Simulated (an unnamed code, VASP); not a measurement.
# Cross-check of SrTiO3 (Tausonite) between VASP and the unnamed code, part 2 of 2

Wanted: the spread between two codes on one cell, functional and k mesh. The structure shown is the end of the unnamed-code relaxation below.

VASP 6.6.1 and the unnamed code.

So far: Set-up; the unnamed code: relaxation, HSE06.

### Step 3. VASP: single point, HSE06

Level of this step: HSE06, no spin polarisation; plane waves and PAW (Sr_sv, Ti_sv, O) (VASP).

The same cell, functional and mesh now go to VASP, with its own data sets.

Lines of VASP's logs that name or quote its potential files are left out.

The run reads the wave functions of an earlier VASP run, which isn't shown here.

INCAR

```
SYSTEM = SrTiO3
PREC = Accurate
ENCUT = 520
EDIFF = 1E-06
NELM = 100
ISMEAR = 0
SIGMA = 0.01
LREAL = .FALSE.
ALGO = Normal
LHFCALC = .TRUE.
AEXX = 0.25
GGA = PE
HFSCREEN = 0.208
LASPH = .TRUE.
NBANDS = 26
PRECFOCK = Fast
LORBIT = 11
LWAVE = .FALSE.
LCHARG = .FALSE.
KPAR = 8
ISIF = 2
```

POSCAR

```
SrTiO3
1.0
    3.8948952489      0.0000000000      0.0000000000
    0.0000000000      3.8948952489      0.0000000000
    0.0000000000      0.0000000000      3.8948952489
Sr Ti O
1 1 3
Direct
    0.5000000000      0.5000000000      0.5000000000
    0.0000000000      0.0000000000      0.0000000000
    0.5000000000      0.0000000000      0.0000000000
    0.0000000000      0.5000000000      0.0000000000
    0.0000000000      0.0000000000      0.5000000000
```

KPOINTS

```
Automatic mesh
0
Gamma
4 4 4
0 0 0
```

PAW data sets: Sr_sv, Ti_sv and O (PBE family, release 64).

Launch:

```
$ mpirun -np 8 vasp_std
```

Numbers of over 12 decimals in the logs are rounded to 6 here.

Log:

```text
[banner, memory and clock lines left out]
running    8 mpi-ranks, on    1 nodes
 distrk:  each k-point on    1 cores,    8 groups
 distr:  one band on    1 cores,    1 groups

 POSCAR found type information on POSCAR SrTiO
 POSCAR found :  3 types and       5 ions
|                                                                             |
|           W    W    AA    RRRRR   N    N  II  N    N   GGGG   !!!           |
|           W    W   A  A   R    R  NN   N  II  NN   N  G    G  !!!           |
|           W    W  A    A  R    R  N N  N  II  N N  N  G       !!!           |
|           W WW W  AAAAAA  RRRRR   N  N N  II  N  N N  G  GGG   !            |
|           WW  WW  A    A  R   R   N   NN  II  N   NN  G    G                |
|           W    W  A    A  R    R  N    N  II  N    N   GGGG   !!!           |
|                                                                             |
|     For optimal performance we recommend to set                             |
|       NCORE = 2 up to number-of-cores-per-socket                            |
|     NCORE specifies how many cores store one orbital (NPAR=cpu/NCORE).      |
|     This setting can greatly improve the performance of VASP for DFT.       |
|     The default, NCORE=1 might be grossly inefficient on modern             |
|     multi-core architectures or massively parallel machines. Do your        |
|     Unfortunately you need to use the default for GW and RPA                |
|     calculations (for HF NCORE is supported but not extensively tested      |
|     yet).                                                                   |
|                                                                             |

 LDA part: xc-table for (Slater+PW92), standard interpolation
 found WAVECAR, reading the header
 POSCAR, INCAR and KPOINTS ok, starting setup
 FFT: planning ... GRIDC
 FFT: planning ... GRID_SOFT
 FFT: planning ... GRID
 reading WAVECAR
 the WAVECAR file was read successfully
 initial charge from wavefunction
 entering main loop
       N       E                     dE             d eps       ncg     rms          rms(c)
DAV:   1    -0.487620287827E+02   -0.48762E+02   -0.16827E+00   588   0.129E+01    0.377E+00
DAV:   2    -0.485979314761E+02    0.16410E+00   -0.40646E-01   566   0.985E+00    0.146E+00
DAV:   3    -0.486165273384E+02   -0.18596E-01   -0.71294E-02   728   0.211E+00    0.103E+00
DAV:   4    -0.486123129111E+02    0.42144E-02   -0.18133E-02   652   0.144E+00    0.628E-01
DAV:   5    -0.486129506620E+02   -0.63775E-03   -0.24008E-03   616   0.329E-01    0.390E-01
DAV:   6    -0.486127523135E+02    0.19835E-03   -0.46104E-04   720   0.234E-01    0.207E-01
DAV:   7    -0.486127687705E+02   -0.16457E-04   -0.14981E-04   630   0.930E-02    0.118E-01
DAV:   8    -0.486127678205E+02    0.95006E-06   -0.37027E-05   698   0.719E-02    0.694E-02
DAV:   9    -0.486127717879E+02   -0.39674E-05   -0.74257E-06   654   0.239E-02    0.404E-02
DAV:  10    -0.486127736092E+02   -0.18214E-05   -0.25278E-06   494   0.136E-02    0.236E-02
DAV:  11    -0.486127749112E+02   -0.13019E-05   -0.93461E-07   324   0.787E-03    0.139E-02
DAV:  12    -0.486127756076E+02   -0.69637E-06   -0.46079E-07   300   0.558E-03
   1 F= -.48612776E+02 E0= -.48612776E+02  d E =-.569843E-20
```

Parts of OUTCAR (step 3):

```text
ion  position               nearest neighbor table
   1  0.500  0.500  0.500-   3 2.75   4 2.75   5 2.75   3 2.75   4 2.75   3 2.75   5 2.75   3 2.75
                             4 2.75   5 2.75   4 2.75   5 2.75   2 3.37   2 3.37   2 3.37   2 3.37
   2  0.000  0.000  0.000-   3 1.95   4 1.95   5 1.95   5 1.95   4 1.95   3 1.95   1 3.37   1 3.37
                             1 3.37   1 3.37   1 3.37   1 3.37   1 3.37   1 3.37
   3  0.500  0.000  0.000-   2 1.95   2 1.95   1 2.75   1 2.75   1 2.75   1 2.75
   4  0.000  0.500  0.000-   2 1.95   2 1.95   1 2.75   1 2.75   1 2.75   1 2.75
   5  0.000  0.000  0.500-   2 1.95   2 1.95   1 2.75   1 2.75   1 2.75   1 2.75

  LATTYP: Found a simple cubic cell.
 ALAT       =     3.8948952489

 Subroutine GETGRP returns: Found 48 space group operations
 (whereof 48 operations were pure point group operations)

The static configuration has the point symmetry O_h .

 Found     10 irreducible k-points:

   k-points           NKPTS =     10   k-points in BZ     NKDIM =     64   number of bands    NBANDS=     26

   dimension x,y,z NGX =    30 NGY =   30 NGZ =   30
   dimension x,y,z NGXF=    60 NGYF=   60 NGZF=   60

   ENCUT  =  520.0 eV  38.22 Ry    6.18 a.u.   7.24  7.24  7.24*2*pi/ulx,y,z

   NELECT =      40.0000    total number of electrons

 k-points in reciprocal lattice and weights: Automatic mesh
   0.00000000  0.00000000  0.00000000       0.016
   0.25000000  0.00000000  0.00000000       0.094
   0.50000000  0.00000000  0.00000000       0.047
   0.25000000  0.25000000  0.00000000       0.188
   0.50000000  0.25000000  0.00000000       0.188
   0.50000000  0.50000000  0.00000000       0.047
   0.25000000  0.25000000  0.25000000       0.125
   0.50000000  0.25000000  0.25000000       0.188
   0.50000000  0.50000000  0.25000000       0.094
   0.50000000  0.50000000  0.50000000       0.016

  exchange ACFDT corr.  =         0.00000000  see jH, gK, PRB 81, 115126

 average (electrostatic) potential at core
       1 -30.0745       2 -71.6490       3 -63.1343       4 -63.1343       5 -63.1343

 E-fermi :   3.2705

 k-point     1 :       0.0000    0.0000    0.0000
  band No.  band energies     occupation
    ...
     16       1.9321      2.00000
     17       1.9321      2.00000
     18       2.8298      2.00000
     19       2.8298      2.00000
     20       2.8298      2.00000
     21       6.5159      0.00000
     22       6.5159      0.00000
     23       6.5159      0.00000
     24       8.9756      0.00000
     25       8.9756      0.00000
    ...

 k-point     2 :       0.2500    0.0000    0.0000
  band No.  band energies     occupation
    ...
     16       1.2813      2.00000
     17       1.4131      2.00000
     18       1.4862      2.00000
     19       2.5649      2.00000
     20       2.5649      2.00000
     21       6.6100      0.00000
     22       7.6599      0.00000
     23       7.6599      0.00000
     24       8.9890      0.00000
     25      10.4180      0.00000
    ...

 k-point     3 :       0.5000    0.0000    0.0000
  band No.  band energies     occupation
    ...
     16       0.6798      2.00000
     17       0.6798      2.00000
     18       1.0983      2.00000
     19       2.4074      2.00000
     20       2.4074      2.00000
     21       6.7092      0.00000
     22       8.6632      0.00000
     23       8.6632      0.00000
     24       8.9970      0.00000
     25      11.4377      0.00000
    ...

  Total        0.2386112      0.2386112      0.2386112      0.0000000     -0.0000000     -0.0000000
  in kB        6.4701469      6.4701469      6.4701469      0.0000000     -0.0000000     -0.0000000
  external PRESSURE =       6.4701469 kB  Pullay stress =       0.0000000 kB

  energy-cutoff  :      520.00
  volume of cell :       59.09
      direct lattice vectors                 reciprocal lattice vectors
     3.894895249  0.000000000  0.000000000     0.256746314  0.000000000  0.000000000
     0.000000000  3.894895249  0.000000000     0.000000000  0.256746314  0.000000000
     0.000000000  0.000000000  3.894895249     0.000000000  0.000000000  0.256746314

 POSITION                                       TOTAL-FORCE (eV/Angst)
 -----------------------------------------------------------------------------------
      1.94745      1.94745      1.94745         0.000000      0.000000      0.000000
      0.00000      0.00000      0.00000         0.000000      0.000000      0.000000
      1.94745      0.00000      0.00000         0.000000      0.000000      0.000000
      0.00000      1.94745      0.00000         0.000000      0.000000      0.000000
      0.00000      0.00000      1.94745         0.000000      0.000000      0.000000
 -----------------------------------------------------------------------------------
    total drift:                                0.000005     -0.000004     -0.000001

  FREE ENERGIE OF THE ION-ELECTRON SYSTEM (eV)
  ---------------------------------------------------
  free  energy   TOTEN  =       -48.6127756076 eV

  energy  without entropy=      -48.6127756076  energy(sigma->0) =      -48.61277561

 total charge
# of ion       s       p       d       tot
------------------------------------------
    1        1.997   5.844   0.178   8.019
    2        2.236   6.344   1.624  10.205
    3        1.567   3.537   0.000   5.104
    4        1.567   3.537   0.000   5.104
    5        1.567   3.537   0.000   5.104
--------------------------------------------------
tot          8.934  22.799   1.802  33.535

[... 3 further parts left out ...]
```

This run has no spin polarisation, so a moment on Ti, if there is one, isn't seen.

### Step 4. Differences

Known differences besides the potentials themselves: exact exchange at q = 0 is treated differently, which shows on coarse meshes; VASP keeps PBE cores, the unnamed code makes them for the functional; fixed occupations in the unnamed code, narrow Gaussian smearing in VASP; the cutoff is 420 eV in the unnamed code and 520 eV in VASP; the unnamed code's pressure holds a Pulay correction, VASP's none; VASP takes a coarser grid for exact exchange (PRECFOCK = Fast). Total energies have different zeros and are not compared.

Compared:

| quantity | unnamed code | VASP | difference |
| --- | --- | --- | --- |
| pressure (GPa) | 0.00 | 0.65 | -0.65 |
| gap on the k mesh (eV) | 3.344 | 3.307 | +0.037 |

A gap on the mesh is an upper bound, since the band edges may lie between its points.

### Step 5. Summary of results

```json
{
  "difference in gap on the k mesh (single point, HSE06)": "0.037 eV",
  "difference in pressure (single point, HSE06)": "-0.65 GPa"
}
```

**Reading.** The difference in pressure is -0.65 GPa (single point, HSE06), within the 1 GPa picked in this series as the mark of a large difference. 1 further pair of this series is not shown here. Such differences can come from data sets, numerical settings and the points named under the comparisons, not from the functional's error against experiment.

[Lines on the potential files, build, host, timing and source positions are cut from VASP's logs without a mark.]

[Logs are printed without paths, hosts, clocks, repeated set-up lines and the standing remarks that a program may print on its own settings, such as how far it seeks lower states.]

[Hosts, paths, dates, database ids (printed as entryN), source tags and the programs' standing remarks are cut or masked in the printed files.]

[VASP runs that did not converge can be left out without a line of their own.]
